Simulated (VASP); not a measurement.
# LiNbO3 (R3c) in VASP: single point with HSE06

Aim: the single point of LiNbO3 with HSE06.

Program: VASP 6.6.1. These are calculated values, not measurements. Logs are shortened: lines on timing, memory, paths and dates and some standing lists are left out, and cuts for length are marked.

### Step 1. The cell of the first run

Symmetry: R3c, No. 161, trigonal system. The conventional cell has a = 5.152 Å, b = 5.152 Å, c = 13.869 Å, α = 90.00°, β = 90.00°, γ = 120.00°. Li (site symmetry 3) has 6 O at 2.07 to 2.24 Å within 2.7 Å. Within 2.5 Å of Nb (site symmetry 3) lie 6 O at 1.88 to 2.13 Å. O (site symmetry 1) has 2 Nb at 1.88 to 2.13 Å and 2 Li at 2.07 to 2.24 Å within 2.5 Å.

### Step 2. Single point, HSE06

Input file POSCAR:

```
LiNbO3
1.0
    2.5758000000      1.4871388234      4.6230000000
   -2.5758000000      1.4871388234      4.6230000000
    0.0000000000     -2.9742776468      4.6230000000
Li Nb O
2 2 6
Direct
    0.2815000000      0.2815000000      0.2815000000
    0.7815000000      0.7815000000      0.7815000000
    0.0000550000      0.0000550000      0.0000550000
    0.5000550000      0.5000550000      0.5000550000
    0.1123100000      0.3583600000      0.7195900000
    0.7195900000      0.1123100000      0.3583600000
    0.3583600000      0.7195900000      0.1123100000
    0.2195900000      0.8583600000      0.6123100000
    0.8583600000      0.6123100000      0.2195900000
    0.6123100000      0.2195900000      0.8583600000
```

Input file INCAR.step1:

```
SYSTEM = LiNbO3
  PREC = Accurate
  ENCUT = 520
  EDIFF = 1E-5
  ISMEAR = 0
  SIGMA = 0.01
  LREAL = .FALSE.
  LASPH = .TRUE.
  NELM = 60
  ALGO = Normal
  ISIF = 2
  LWAVE = .TRUE.
  LCHARG = .FALSE.
  GGA = PE
  NBANDS = 45
  LUSENCCL = .FALSE.
```

Input file INCAR.step2:

```
SYSTEM = LiNbO3
  PREC = Accurate
  ENCUT = 520
  EDIFF = 1E-6
  ISMEAR = 0
  SIGMA = 0.01
  LREAL = .FALSE.
  LASPH = .TRUE.
  NELM = 60
  ALGO = Normal
  ISIF = 2
  LWAVE = .FALSE.
  LCHARG = .FALSE.
  GGA = PE
  LHFCALC = .TRUE.
  HFSCREEN = 0.2079
  PRECFOCK = Fast
  ISTART = 1
  NBANDS = 45
  LUSENCCL = .FALSE.
```

Input file KPOINTS:

```
Automatic mesh
0
G
  3 3 3
  0 0 0
```

Potentials or basis: VASP PAW PBE potentials, release 64 (Li_sv, Nb_sv, O).

Run with:

```
$ cat potpaw_PBE.64/Li_sv/POTCAR potpaw_PBE.64/Nb_sv/POTCAR potpaw_PBE.64/O/POTCAR > POTCAR
$ cp INCAR.step1 INCAR
$ mpirun -np 1 vasp_std > vasp.out
$ cp INCAR.step2 INCAR
$ mpirun -np 1 vasp_std > vasp.out
```

OUTCAR:

```text
SYSTEM = LiNbO3
   PREC = Accurate
   ENCUT = 520
   EDIFF = 1E-6
   ISMEAR = 0
   LREAL = .FALSE.
   LASPH = .TRUE.
   NELM = 60
   ISIF = 2
   GGA = PE
   LHFCALC = .TRUE.
   HFSCREEN = 0.2079
   PRECFOCK = Fast
   ISTART = 1

 ion  position               nearest neighbor table
   1  0.282  0.282  0.282-   9 2.07  10 2.07   8 2.07   6 2.24   7 2.24   5 2.24
   2  0.782  0.782  0.782-   5 2.07   6 2.07   7 2.07  10 2.24   8 2.24   9 2.24
   3  0.000  0.000  0.000-   7 1.88   6 1.88   5 1.88  10 2.13   8 2.13   9 2.13
   4  0.500  0.500  0.500-   8 1.88  10 1.88   9 1.88   6 2.13   7 2.13   5 2.13
   5  0.112  0.358  0.720-   3 1.88   2 2.07   4 2.13   1 2.24
   6  0.720  0.112  0.358-   3 1.88   2 2.07   4 2.13   1 2.24
   7  0.358  0.720  0.112-   3 1.88   2 2.07   4 2.13   1 2.24
   8  0.220  0.858  0.612-   4 1.88   1 2.07   3 2.13   2 2.24
   9  0.858  0.612  0.220-   4 1.88   1 2.07   3 2.13   2 2.24
  10  0.612  0.220  0.858-   4 1.88   1 2.07   3 2.13   2 2.24

  LATTYP: Found a trigonal (rhomboedric) cell.
 ALAT       =     5.4971316630
 COS(alpha) =     0.5608812359

  Lattice vectors:

 A1 = (   2.5758000000,   1.4871388234,   4.6230000000)
 A2 = (  -2.5758000000,   1.4871388234,   4.6230000000)
 A3 = (   0.0000000000,  -2.9742776468,   4.6230000000)

Analysis of symmetry for initial positions (statically):
=====================================================================
 Subroutine PRICEL returns:
 Original cell was already a primitive cell.

 Routine SETGRP: Setting up the symmetry group for a
 trigonal (rhombohedral) supercell.

 Subroutine GETGRP returns: Found  6 space group operations
 (whereof  3 operations were pure point group operations)
 out of a pool of 12 trial point group operations.

The static configuration has the point symmetry C_3 .
 The point group associated with its full space group is C_3v.

Analysis of symmetry for dynamics (positions and initial velocities):
=====================================================================
 Subroutine PRICEL returns:
 Original cell was already a primitive cell.

 Routine SETGRP: Setting up the symmetry group for a
 trigonal (rhombohedral) supercell.

 Subroutine GETGRP returns: Found  6 space group operations
 (whereof  3 operations were pure point group operations)
 out of a pool of 12 trial point group operations.

The dynamic configuration has the point symmetry C_3 .
 The point group associated with its full space group is C_3v.

 Subroutine INISYM returns: Found  6 space group operations
 (whereof  3 operations are pure point group operations),
 and found     1 'primitive' translations

----------------------------------------------------------------------------------------

                                     Primitive cell

  volume of cell :     106.2524

  direct lattice vectors                    reciprocal lattice vectors
     2.575800000  1.487138823  4.623000000     0.194114450  0.112072030  0.072103252
    -2.575800000  1.487138823  4.623000000    -0.194114450  0.112072030  0.072103252
     0.000000000 -2.974277647  4.623000000     0.000000000 -0.224144060  0.072103252

  length of vectors
     5.497131663  5.497131663  5.497131663     0.235455810  0.235455810  0.235455810

  position of ions in fractional coordinates (direct lattice)
     0.281500000  0.281500000  0.281500000
     0.781500000  0.781500000  0.781500000
     0.000055000  0.000055000  0.000055000
     0.500055000  0.500055000  0.500055000
     0.112310000  0.358360000  0.719590000
     0.719590000  0.112310000  0.358360000
     0.358360000  0.719590000  0.112310000
     0.219590000  0.858360000  0.612310000
     0.858360000  0.612310000  0.219590000
     0.612310000  0.219590000  0.858360000

  ion indices of the primitive-cell ions
   primitive index   ion index
                 1           1
                 2           2
                 3           3
                 4           4
                 5           5
                 6           6
                 7           7
                 8           8
                 9           9
                10          10

----------------------------------------------------------------------------------------

 KPOINTS: Automatic mesh

Automatic generation of k-mesh.
 Grid dimensions read from file:
 generate k-points for:    3    3    3

 Generating k-lattice:

  Cartesian coordinates                     Fractional coordinates (reciprocal lattice)
     0.064704817  0.037357343  0.024034417     0.333333333 -0.000000000  0.000000000
    -0.064704817  0.037357343  0.024034417    -0.000000000  0.333333333  0.000000000
     0.000000000 -0.074714687  0.024034417     0.000000000  0.000000000  0.333333333

  Length of vectors
     0.078485270  0.078485270  0.078485270

  Shift w.r.t. Gamma in fractional coordinates (k-lattice)
     0.000000000  0.000000000  0.000000000

 Subroutine IBZKPT returns following result:
 ===========================================

 Found      6 irreducible k-points:

 Following reciprocal coordinates:
            Coordinates               Weight
  0.000000  0.000000  0.000000      1.000000
  0.333333  0.000000  0.000000      6.000000
  0.333333  0.333333  0.000000      6.000000
 -0.333333  0.333333  0.000000      6.000000
  0.333333  0.333333  0.333333      2.000000
 -0.333333  0.333333  0.333333      6.000000
   k-points           NKPTS =      6   k-points in BZ     NKDIM =     27   number of bands    NBANDS=     45
   number of dos      NEDOS =    301   number of ions     NIONS =     10
   total plane-waves  NPLWV =  74088
   dimension x,y,z NGX =    42 NGY =   42 NGZ =   42
   dimension x,y,z NGXF=    84 NGYF=   84 NGZF=   84
   ions per type =               2   2   6
   NGX,Y,Z   is equivalent  to a cutoff of  12.70, 12.70, 12.70 a.u.
   NGXF,Y,Z  is equivalent  to a cutoff of  25.40, 25.40, 25.40 a.u.
 SYSTEM =  LiNbO3
   PREC   = accura    normal or accurate (medium, high low for compatibility)
   ISTART =      1    job   : 0-new  1-cont  2-samecut
   ICHARG =      0    charge: 1-file 2-atom 10-const
   ISPIN  =      1    spin polarized calculation?
   LNONCOLLINEAR =      F non collinear calculations
   LSORBIT =      F    spin-orbit coupling
   LASPH  =      T    aspherical Exc in radial PAW
   ENCUT  =  520.0 eV  38.22 Ry    6.18 a.u.  10.22 10.22 10.22*2*pi/ulx,y,z
   NELM   =     60;   NELMIN=  2; NELMDL=  0     # of ELM steps
   EDIFF  = 0.1E-05   stopping-criterion for ELM
   LREAL  =      F    real-space projection
   EDIFFG = 0.1E-04   stopping-criterion for IOM
   NSW    =      0    number of steps for IOM
   IBRION =     -1    ionic relax: 0-MD 1-quasi-New 2-CG
   NFREE  =      0    steps in history (QN), initial steepest desc. (CG)
   ISIF   =      2    stress and relaxation
   ISYM   =      3    0-nonsym 1-usesym 2-fastsym
   POTIM  = 0.5000    time-step for ionic-motion
   TEBEG  =    0.0;   TEEND  =   0.0 temperature during run
   PSTRESS=    0.0 pullay stress
   NELECT =      68.0000    total number of electrons
   NUPDOWN=      -1.0000    fix difference up-down
   EMIN   =  10.00;   EMAX   =-10.00  energy-range for DOS
   EFERMI =   0.00;   METHOD = LEGACY
   ISMEAR =     0;   SIGMA  =   0.01  broadening in eV -4-tet -1-fermi 0-gaus
   EFERMI_NEDOS =   21; number of points for ismear=-14 and -15
   IALGO  =     38    algorithm
   IMIX   =      1    mixing-type and parameters
     AMIX     =   0.40;   BMIX     =  1.00
     AMIX_MAG =   1.60;   BMIX_MAG =  1.00
  volume/ion in A,a.u.               =      10.63        71.70
  Fermi-wavevector in a.u.,A,eV,Ry     =   1.410798  2.666022 27.080374  1.990351
  Thomas-Fermi vector in A             =   2.532715
   LORBIT       =      0    0 simple, 1 ext, 2 COOP (PROOUT), +10 PAW based schemes
   GGA     = PE    functional components
   LHFCALC =     T    Hartree Fock is set to
   PRECFOCK=fast      Normal, Fast or Accurate (Low or Medium for compatibility)
   ENCUT4O =  -1.0   cutoff for four orbital integrals eV
   NKREDX  =     1    reduce k-point grid by
   NKREDY  =     1    reduce k-point grid by
   NKREDZ  =     1    reduce k-point grid by
   AEXX    =    0.2500 exact exchange contribution
   HFSCREEN=    0.2079 screening length (either q_TF or 0.3 A-1)
   HFSCREENC=   0.2079 screening length for correlation (either q_TF or 0.3 A-1)
   ENCUTFOCK=  -1.0 apply spherical cutoff to Coloumb kernel
   IVDW    =     0    specifies the selected vdW correction
   LEPSILON=     F    determine dielectric tensor
   LRPA    =     F    only Hartree local field effects (RPA)
 non-spin polarized calculation
 Gauss-broadening in eV      SIGMA  =   0.01
  energy-cutoff  :      520.00
  volume of cell :      106.25
 maximum number of plane-waves:      2876
 NGX is ok and might be reduce to    42
  NGX = 24; NGY = 24; NGZ = 24

 number of electron      67.9999998 magnetization

 Free energy of the ion-electron system (eV)
  ---------------------------------------------------
  ext. energy  EPLUGINS =         0.00000000
  ---------------------------------------------------
  free energy    TOTEN  =       -96.69048744 eV

  energy without entropy =      -96.69048744  energy(sigma->0) =      -96.69048744

 E-fermi :   2.5698     XC(G=0):  -8.8715

 val. band max:        2.4516019609   @ k =   0.0000   0.0000   0.0000
 cond. band min:       7.4991066094   @ k =   0.0000   0.0000   0.0000
 fundamental gap:      5.0475046486
 Fermi energy:         2.5698428003

 k-point     1 :       0.0000    0.0000    0.0000
  band No.  band energies     occupation
      1     -55.0664      2.00000
      2     -55.0488      2.00000
      3     -42.6401      2.00000
      4     -42.6374      2.00000
      5     -29.9778      2.00000
      6     -29.9778      2.00000
[... 37 lines left out ...]
     44      14.2774      0.00000
     45      14.2901      0.00000
[... 199 lines left out ...]
      5     -29.9781      2.00000
      6     -29.9417      2.00000
[... 37 lines left out ...]
     44      13.4707      0.00000
     45      14.2407      0.00000

------------------------ aborting loop because EDIFF is reached ----------------------------------------

  FORCE on cell =-STRESS in cart. coord.  units (eV):
  Direction    XX          YY          ZZ          XY          YZ          ZX
  --------------------------------------------------------------------------------------
  -------------------------------------------------------------------------------------
  Total       -1.9653047     -1.9653047     -1.5593588      0.0000000      0.0000000      0.0000000
  in kB      -29.6347776    -29.6347776    -23.5135307      0.0000000      0.0000000      0.0000000
  external PRESSURE =     -27.5943620 kB  Pullay stress =       0.0000000 kB

 VOLUME and BASIS-vectors are now :
 -----------------------------------------------------------------------------
  energy-cutoff  :      520.00
  volume of cell :      106.25
      direct lattice vectors                 reciprocal lattice vectors
     2.575800000  1.487138823  4.623000000     0.194114450  0.112072030  0.072103252
    -2.575800000  1.487138823  4.623000000    -0.194114450  0.112072030  0.072103252
     0.000000000 -2.974277647  4.623000000     0.000000000 -0.224144060  0.072103252

 POSITION                                       TOTAL-FORCE (eV/Angst)
 -----------------------------------------------------------------------------------
      0.00000      0.00000      3.90412        -0.000000      0.000000      0.014933
      0.00000      0.00000     10.83862        -0.000000      0.000000      0.014933
      0.00000      0.00000      0.00076        -0.000000      0.000000      0.159773
      0.00000      0.00000      6.93526        -0.000000      0.000000      0.159773
     -0.63378     -1.44031      5.50257         0.114821     -0.203531     -0.058235
      1.56423      0.17129      5.50257         0.118852      0.201203     -0.058235
     -0.93046      1.26902      5.50257        -0.233673      0.002327     -0.058235
     -1.64534     -0.21812      7.81407         0.233673      0.002327     -0.058235
      0.63378      1.53397      7.81407        -0.114821     -0.203531     -0.058235
      1.01157     -1.31585      7.81407        -0.118852      0.201203     -0.058235
 -----------------------------------------------------------------------------------
    total drift:                                0.000004      0.000002      0.000013

  FREE ENERGIE OF THE ION-ELECTRON SYSTEM (eV)
  ---------------------------------------------------
  free  energy   TOTEN  =       -96.6904874391 eV

  energy  without entropy=      -96.6904874391  energy(sigma->0) =      -96.69048744
```

Wall time 21 min (1 × NVIDIA H100 80GB with 1 thread of AMD EPYC 7R13 (Zen 3), shared host); peak memory 1.3 GiB.

Results:

```
Free energy            : -96.6905 eV
Largest force          : 0.241 eV/Å
Band gap on the k mesh : 5.05 eV
```

Forces on the atoms (eV/Å):
```
Li   0.000  0.000  0.015
Li   0.000  0.000  0.015
Nb   0.000  0.000  0.160
Nb   0.000  0.000  0.160
O    0.115 -0.204 -0.058
O    0.119  0.201 -0.058
O   -0.234  0.002 -0.058
O    0.234  0.002 -0.058
O   -0.115 -0.204 -0.058
O   -0.119  0.201 -0.058
```

Caveat: the k points lie up to 0.49 Å⁻¹ apart; the cutoff is under 1.25 times the usual one of these potentials, so pressure, stress and relaxed cells hold a basis-set (Pulay) error; the PAW data sets were made with another functional, which shifts forces and pressure a little.
